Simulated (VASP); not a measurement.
# GaAs (F-43m) in VASP: settings compared, part 2 of 2

VASP 6.6.1. The steps go on from the part before.

**5. Xc static, LDA (VWN5) (ENCUT = 300; last atom moved by 0.05 Å along a1+a2+a3)**

Input file POSCAR.step1:

```
GaAs
1.0
    0.0000000000      2.8548404342      2.8548404342
    2.8548404342      0.0000000000      2.8548404342
    2.8548404342      2.8548404342      0.0000000000
As Ga
1 1
Direct
    0.7500000000      0.7500000000      0.7500000000
    0.0000000000      0.0000000000      0.0000000000
```

Input file POSCAR.step2:

```
GaAs
1.0
    0.0000000000      2.8268500000      2.8268500000
    2.8268500000      0.0000000000      2.8268500000
    2.8268500000      2.8268500000      0.0000000000
As Ga
1 1
Direct
    0.7500000000      0.7500000000      0.7500000000
    0.0051059500      0.0051059500      0.0051059500
```

Input file INCAR:

```
SYSTEM = GaAs
PREC = Accurate
ENCUT = 300
EDIFF = 1E-7
ISMEAR = 0
SIGMA = 0.02
LREAL = .False.
LASPH = .True.
GGA_COMPAT = .False.
ALGO = Normal
NELM = 150
ISIF = 2
LWAVE = .False.
LCHARG = .False.
GGA = VW
NBANDS = 16
KPAR = 2
```

Input file KPOINTS:

```
Automatic mesh
0
Gamma
  5 5 5
  0 0 0
```

Potentials or basis: VASP PAW LDA potentials, release 64 (As, Ga_d).

On the command line:

```console
$ cat potpaw_LDA.64/As/POTCAR potpaw_LDA.64/Ga_d/POTCAR > POTCAR
$ cp POSCAR.step1 POSCAR
$ mpirun -np 2 vasp_std > vasp.out
$ rm WAVECAR CHG
$ cp POSCAR.step2 POSCAR
$ mpirun -np 2 vasp_std > vasp.out
```

OUTCAR:

```text
SYSTEM = GaAs
   PREC = Accurate
   ENCUT = 300
   EDIFF = 1E-7
   ISMEAR = 0
   LREAL = .False.
   LASPH = .True.
   NELM = 150
   ISIF = 2
   GGA = VW

 Found     19 irreducible k-points:

 Following reciprocal coordinates:
            Coordinates               Weight
  0.000000  0.000000  0.000000      1.000000
  0.200000  0.000000  0.000000      6.000000
  0.200000  0.200000  0.200000      2.000000
  0.400000  0.000000  0.000000      6.000000
  0.400000  0.400000  0.400000      2.000000
  0.200000  0.200000  0.000000      6.000000
   k-points           NKPTS =     19   k-points in BZ     NKDIM =     19   number of bands    NBANDS=     16
   number of dos      NEDOS =    301   number of ions     NIONS =      2
   total plane-waves  NPLWV =  13824
   dimension x,y,z NGX =    24 NGY =   24 NGZ =   24
   dimension x,y,z NGXF=    48 NGYF=   48 NGZF=   48
   ions per type =               1   1
   NGX,Y,Z   is equivalent  to a cutoff of   9.98,  9.98,  9.98 a.u.
   NGXF,Y,Z  is equivalent  to a cutoff of  19.96, 19.96, 19.96 a.u.
 SYSTEM =  GaAs
   PREC   = accura    normal or accurate (medium, high low for compatibility)
   ISTART =      0    job   : 0-new  1-cont  2-samecut
   ICHARG =      2    charge: 1-file 2-atom 10-const
   ISPIN  =      1    spin polarized calculation?
   LNONCOLLINEAR =      F non collinear calculations
   LSORBIT =      F    spin-orbit coupling
   LASPH  =      T    aspherical Exc in radial PAW
   ENCUT  =  300.0 eV  22.05 Ry    4.70 a.u.   5.65  5.65  5.65*2*pi/ulx,y,z
   NELM   =    150;   NELMIN=  2; NELMDL= -5     # of ELM steps
   EDIFF  = 0.1E-06   stopping-criterion for ELM
   LREAL  =      F    real-space projection
   EDIFFG = 0.1E-05   stopping-criterion for IOM
   NSW    =      0    number of steps for IOM
   IBRION =     -1    ionic relax: 0-MD 1-quasi-New 2-CG
   NFREE  =      0    steps in history (QN), initial steepest desc. (CG)
   ISIF   =      2    stress and relaxation
   ISYM   =      2    0-nonsym 1-usesym 2-fastsym
   POTIM  = 0.5000    time-step for ionic-motion
   TEBEG  =    0.0;   TEEND  =   0.0 temperature during run

   SCALEE = 1.0000    scale energy and forces
   PSTRESS=    0.0 pullay stress
   NELECT =      18.0000    total number of electrons
   NUPDOWN=      -1.0000    fix difference up-down
   EMIN   =  10.00;   EMAX   =-10.00  energy-range for DOS
   EFERMI =   0.00;   METHOD = LEGACY
   ISMEAR =     0;   SIGMA  =   0.02  broadening in eV -4-tet -1-fermi 0-gaus
   EFERMI_NEDOS =   21; number of points for ismear=-14 and -15
   IALGO  =     38    algorithm
   IMIX   =      4    mixing-type and parameters
     AMIX     =   0.40;   BMIX     =  1.00
     AMIX_MAG =   1.60;   BMIX_MAG =  1.00
  volume/ion in A,a.u.               =      22.59       152.44
  Fermi-wavevector in a.u.,A,eV,Ry     =   1.204628  2.276417 19.743799  1.451128
  Thomas-Fermi vector in A             =   2.340347
   LORBIT       =      0    0 simple, 1 ext, 2 COOP (PROOUT), +10 PAW based schemes
   GGA     = VW    functional components
   LHFCALC =     F    Hartree Fock is set to
   AEXX    =    0.0000 exact exchange contribution
   IVDW    =     0    specifies the selected vdW correction
   LEPSILON=     F    determine dielectric tensor
   LRPA    =     F    only Hartree local field effects (RPA)

   CSHIFT  =0.1000    complex shift for real part using Kramers Kronig

   OMEGAMAX=  -1.0    maximum frequency
 non-spin polarized calculation
 Gauss-broadening in eV      SIGMA  =   0.02
  energy-cutoff  :      300.00
  volume of cell :       45.18
 maximum number of plane-waves:       547
   NGX = 11   NGY = 11   NGZ = 11

 number of electron      17.9999996 magnetization

 Free energy of the ion-electron system (eV)
  ---------------------------------------------------
  ext. energy  EPLUGINS =         0.00000000
  ---------------------------------------------------
  free energy    TOTEN  =        -9.45984214 eV

  energy without entropy =       -9.45984198  energy(sigma->0) =       -9.45984206

 E-fermi :   4.0331     XC(G=0):  -9.8993

 val. band max:        3.9801607849   @ k =   0.0000   0.0000   0.0000
 cond. band min:       4.0861294054   @ k =   0.0000   0.0000   0.0000
 fundamental gap:      0.1059686205
 Fermi energy:         4.0331451063

 k-point     1 :       0.0000    0.0000    0.0000
  band No.  band energies     occupation
      1     -11.1540      2.00000
      2     -11.1540      2.00000
      3     -11.1469      2.00000
      4     -11.0738      2.00000
      5     -11.0738      2.00000
      6      -8.9758      2.00000
[... 8 lines left out ...]
     15      13.9790      0.00000
     16      13.9790      0.00000
[... 77 lines left out ...]
 k-point     6 :       0.2000    0.2000    0.0000
  band No.  band energies     occupation
      1     -11.1963      2.00000
      2     -11.1378      2.00000
      3     -11.1321      2.00000
      4     -11.0812      2.00000
      5     -11.0695      2.00000
      6      -8.3710      2.00000
[... 8 lines left out ...]
     15      13.9205      0.00000
     16      14.6228      0.00000

 [... further k-points ...]
[... 5 lines left out ...]
  --------------------------------------------------------------------------------------
  -------------------------------------------------------------------------------------
  Total       -0.5121369     -0.5121369     -0.5121369     -0.1641500     -0.1641500     -0.1641500
  in kB      -18.1617788    -18.1617788    -18.1617788     -5.8212102     -5.8212102     -5.8212102
  external PRESSURE =     -18.1617788 kB  Pullay stress =       0.0000000 kB

 VOLUME and BASIS-vectors are now :
 -----------------------------------------------------------------------------
  energy-cutoff  :      300.00
  volume of cell :       45.18
      direct lattice vectors                 reciprocal lattice vectors
     0.000000000  2.826850000  2.826850000    -0.176875321  0.176875321  0.176875321
     2.826850000  0.000000000  2.826850000     0.176875321 -0.176875321  0.176875321
     2.826850000  2.826850000  0.000000000     0.176875321  0.176875321 -0.176875321

 POSITION                                       TOTAL-FORCE (eV/Angst)
 -----------------------------------------------------------------------------------
      4.24027      4.24027      4.24027         0.242413      0.242413      0.242413
      0.02887      0.02887      0.02887        -0.242413     -0.242413     -0.242413
 -----------------------------------------------------------------------------------
    total drift:                               -0.000083     -0.000083     -0.000084

  FREE ENERGIE OF THE ION-ELECTRON SYSTEM (eV)
  ---------------------------------------------------
  free  energy   TOTEN  =        -9.4598421418 eV

  energy  without entropy=       -9.4598419802  energy(sigma->0) =       -9.45984206
```

OSZICAR.step1:

```text
N       E                     dE             d eps       ncg     rms          rms(c)
DAV:   1     0.669067537768E+02    0.66907E+02   -0.68388E+03   320   0.114E+03
DAV:   2    -0.447488087913E+01   -0.71382E+02   -0.68842E+02   360   0.239E+02
DAV:   3    -0.961500080925E+01   -0.51401E+01   -0.51313E+01   400   0.576E+01
DAV:   4    -0.967822440722E+01   -0.63224E-01   -0.63219E-01   400   0.714E+00
DAV:   5    -0.967910292794E+01   -0.87852E-03   -0.87851E-03   392   0.734E-01    0.282E+00
DAV:   6    -0.949137443749E+01    0.18773E+00   -0.21602E-01   480   0.705E+00    0.164E+00
DAV:   7    -0.945078550507E+01    0.40589E-01   -0.63458E-02   368   0.162E+00    0.517E-01
DAV:   8    -0.944748766725E+01    0.32978E-02   -0.93448E-03   408   0.997E-01    0.966E-02
DAV:   9    -0.944747423822E+01    0.13429E-04   -0.71873E-04   408   0.338E-01    0.405E-02
DAV:  10    -0.944748203767E+01   -0.77995E-05   -0.38044E-05   448   0.565E-02    0.212E-02
DAV:  11    -0.944748787354E+01   -0.58359E-05   -0.69142E-06   344   0.391E-02    0.226E-03
DAV:  12    -0.944748774255E+01    0.13099E-06   -0.46245E-07   368   0.917E-03    0.175E-03
DAV:  13    -0.944748774633E+01   -0.37776E-08   -0.78163E-08   296   0.202E-03
   1 F= -.94474877E+01 E0= -.94474692E+01  d E =-.370971E-04
```

Run time: 5.3 s. Hardware: 2 MPI ranks of Intel Xeon 6975P-C (Granite Rapids), shared host; peak memory 0.11 GiB.

These settings aren't checked as converged: the numbers below hold their error.

What came out:

- Free energy: -9.4598 eV
- Largest force: 0.420 eV/Å
- Band gap on the k mesh: 0.11 eV, direct

Caveat: the cutoff is under 1.25 times the usual one of these potentials, so pressure, stress and relaxed cells hold a basis-set (Pulay) error.
